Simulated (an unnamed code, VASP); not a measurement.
# Cu15Pd17 (Pd0.52Cu0.48, fcc) in two plane-wave programs, part 2 of 2

Aim: how closely do two programs agree when they are given the same cell, functional and k mesh? The cell is invented: As first built, before any earlier steps moved the atoms or strained the cell (in the runner's words): 2x2x2 conventional cells of the Pd type (32 atoms: 15 Cu, 17 Pd); Pd/Cu share their sites, the best of 600 random draws by like-pair counts in two shells; start lattice by linear mixing of the end members' cells; atoms moved at random by 0.02 A. It may not be a known or stable phase. The structure shown is the end of the unnamed-code relaxation below.

VASP 6.6.1 and the unnamed code.

So far: Set-up; the unnamed code: relaxation, LDA.

### Step 3. VASP: single point, LDA

Level of this step: LDA; plane waves and PAW (Cu, Pd); invented cell (VASP).

The same cell, functional (in two slightly different forms), mesh and smearing now go to VASP, with its own data sets.

Lines of VASP's logs that name or quote its potential files are left out.

INCAR

```
SYSTEM = Cu15Pd17
PREC = Accurate
ENCUT = 600
EDIFF = 1E-06
NELM = 120
ISMEAR = 1
SIGMA = 0.15
LREAL = Auto
ALGO = Normal
GGA = CA
NBANDS = 196
LASPH = .TRUE.
LORBIT = 11
LWAVE = .FALSE.
LCHARG = .FALSE.
ISIF = 2
GGA_COMPAT = .FALSE.
KPAR = 4
```

POSCAR

```
Cu15Pd17
1.0
    7.4966200000      0.0022340000      0.0149650000
    0.0022340000      7.4945700000      0.0059740000
    0.0149650000      0.0059740000      7.2613180000
Cu Pd
15 17
Direct
    0.0004800000      0.0018500000      0.0061400000
    0.0117900000      0.2487600000      0.2436000000
    0.2426200000      0.0072700000      0.2463100000
    0.2492900000      0.2549500000      0.0064900000
    0.2511200000      0.2483100000      0.4945200000
    0.0033200000      0.4956300000      0.0076600000
    0.2498600000      0.4900700000      0.2450300000
    0.2504300000      0.4982200000      0.7534600000
    0.4880400000      0.2557900000      0.2463200000
    0.7548800000      0.9943800000      0.2501500000
    0.7481200000      0.0047700000      0.7518300000
    0.4989700000      0.4961300000      0.0096700000
    0.5044500000      0.7434800000      0.2506500000
    0.7495500000      0.5046000000      0.2497100000
    0.7496200000      0.7496300000      0.4974700000
    0.9988900000      0.0052600000      0.4951600000
    0.0052600000      0.2510600000      0.7603000000
    0.2498900000      0.0015000000      0.7556600000
    0.9958000000      0.7491200000      0.2473600000
    0.2546000000      0.7390600000      0.0089900000
    0.0065800000      0.4914900000      0.4921000000
    0.9975600000      0.7497400000      0.7535200000
    0.2519300000      0.7486600000      0.4898200000
    0.4974600000      0.0027800000      0.0191800000
    0.7533100000      0.2506300000      0.0207900000
    0.5011200000      0.0009400000      0.4829400000
    0.4946200000      0.2533700000      0.7556800000
    0.7495300000      0.2495400000      0.4828300000
    0.7459100000      0.7493500000      0.0056400000
    0.4963600000      0.4970100000      0.4881500000
    0.5028000000      0.7493600000      0.7486800000
    0.7504300000      0.4968700000      0.7521500000
```

KPOINTS

```
Automatic mesh
0
Gamma
3 3 3
0 0 0
```

The projector-augmented-wave data sets are Cu and Pd (LDA family, release 64).

On the command line:

```
> mpirun -np 4 vasp_std
```

Numbers of over 12 decimals in the logs are rounded to 6 here.

What it wrote:

```text
[banner, memory and clock lines left out]
running    4 mpi-ranks, on    1 nodes
[...]
LDA part: xc-table for (Slater(with rela. corr.)+CA(PZ))
 , standard interpolation
 POSCAR, INCAR and KPOINTS ok, starting setup
[...]
entering main loop
       N       E                     dE             d eps       ncg     rms          rms(c)
DAV:   1     0.488217934518E+04    0.48822E+04   -0.14738E+05  5488   0.287E+03
DAV:   2     0.999212515832E+03   -0.38830E+04   -0.36993E+04  5488   0.762E+02
DAV:   3    -0.490508654491E+02   -0.10483E+04   -0.95650E+03  5488   0.324E+02
DAV:   4    -0.197742280390E+03   -0.14869E+03   -0.12395E+03  8376   0.136E+02
[...]
DAV:  20    -0.183293026744E+03    0.54293E-05   -0.25688E-05  7248   0.761E-02    0.104E-02
DAV:  21    -0.183293026357E+03    0.38736E-06   -0.11318E-05  6544   0.517E-02    0.589E-03
DAV:  22    -0.183293026300E+03    0.57102E-07   -0.31797E-06  3352   0.271E-02
   1 F= -.18329303E+03 E0= -.18330623E+03  d E =0.396203E-01
```

Parts of OUTCAR (step 3):

```text
  Total        1.6226430      1.6383330      1.5442720      0.0122598      0.0045156     -0.0019527
  in kB        6.3724727      6.4340911      6.0646931      0.0481470      0.0177338     -0.0076688
  external PRESSURE =       6.2904190 kB  Pullay stress =       0.0000000 kB

 POSITION                                       TOTAL-FORCE (eV/Angst)
 -----------------------------------------------------------------------------------
      0.00369      0.01390      0.04460        -0.002759     -0.006690     -0.009680
      0.09259      1.86583      1.77052        -0.008314      0.000899      0.006246
      1.82253      0.05650      1.79221         0.001978     -0.009189      0.000811
      1.86950      1.91134      0.05238         0.000414     -0.004020     -0.009166
      1.89051      1.86449      3.59611        -0.000431      0.001393      0.009204
      0.02611      3.71459      0.05863        -0.004800      0.006319     -0.008205
      1.87787      3.67489      1.78591        -0.001092      0.007562      0.005931
      1.88977      3.73901      5.47784         0.001991      0.002107     -0.003787
      3.66291      1.91960      1.79744         0.008653     -0.002988      0.001736
      5.66501      7.45563      1.83366        -0.000476      0.001712      0.000966
      5.61963      0.04191      5.47050         0.002068     -0.001586      0.000611
      3.74184      3.71945      0.08065         0.003384      0.003266     -0.009836
      3.78708      5.57469      1.83204        -0.003859      0.001620      0.001771
      5.62396      3.78493      1.82746         0.003750     -0.000882      0.002563
[...]
-----------------------------------------------------------------------------------
    total drift:                               -0.006861      0.003171      0.000776

  FREE ENERGIE OF THE ION-ELECTRON SYSTEM (eV)
  ---------------------------------------------------
  free  energy   TOTEN  =      -183.2930262996 eV

  energy  without entropy=     -183.3326465770  energy(sigma->0) =     -183.30623306

[... 3 further parts left out ...]
[key lines of the parts left out:]
E-fermi :   9.3138
```

The run ends at a pressure of 0.63 GPa, with forces up to 0.017 eV/Å.

### Step 4. Side by side

Known differences besides the potentials themselves: the two LDA forms differ slightly; the data sets hold 591 valence electrons in the unnamed code (on its default PAW (the set named soft_2) files) and 335 in VASP; the cutoff is 420 eV in the unnamed code and 600 eV in VASP (PREC = Accurate, projectors in real space); VASP's log shows a relativistic correction to its local exchange, the unnamed code's none; the unnamed code's pressure holds a Pulay correction, VASP's none. Total energies have different zeros and are not compared.

Compared:

| quantity | unnamed code | VASP | difference |
| --- | --- | --- | --- |
| pressure (GPa) | 0.00 | 0.63 | -0.63 |

The largest component of a force difference here is 11 meV/Å.

### Step 5. Outcome

* difference in pressure (single point, LDA): -0.63 GPa

**Reading.** The difference in pressure is -0.63 GPa (single point, LDA), within the 1 GPa picked in this series as the mark of a large difference. The data sets hold unlike numbers of valence electrons (591 in the unnamed code and 335 in VASP), so part of the differences may come from the potentials. Such differences can come from data sets, numerical settings and the points named under the comparisons, not from the functional's error against experiment.

[Lines on the potential files, build, host, timing and source positions are cut from VASP's logs without a mark.]

[Logs are printed without paths, hosts, clocks, repeated set-up lines and the standing remarks that a program may print on its own settings, such as how far it seeks lower states.]

[Hosts, paths, dates, database ids (printed as entryN), source tags and the programs' standing remarks are cut or masked in the printed files.]

[VASP runs that did not converge can be left out without a line of their own.]
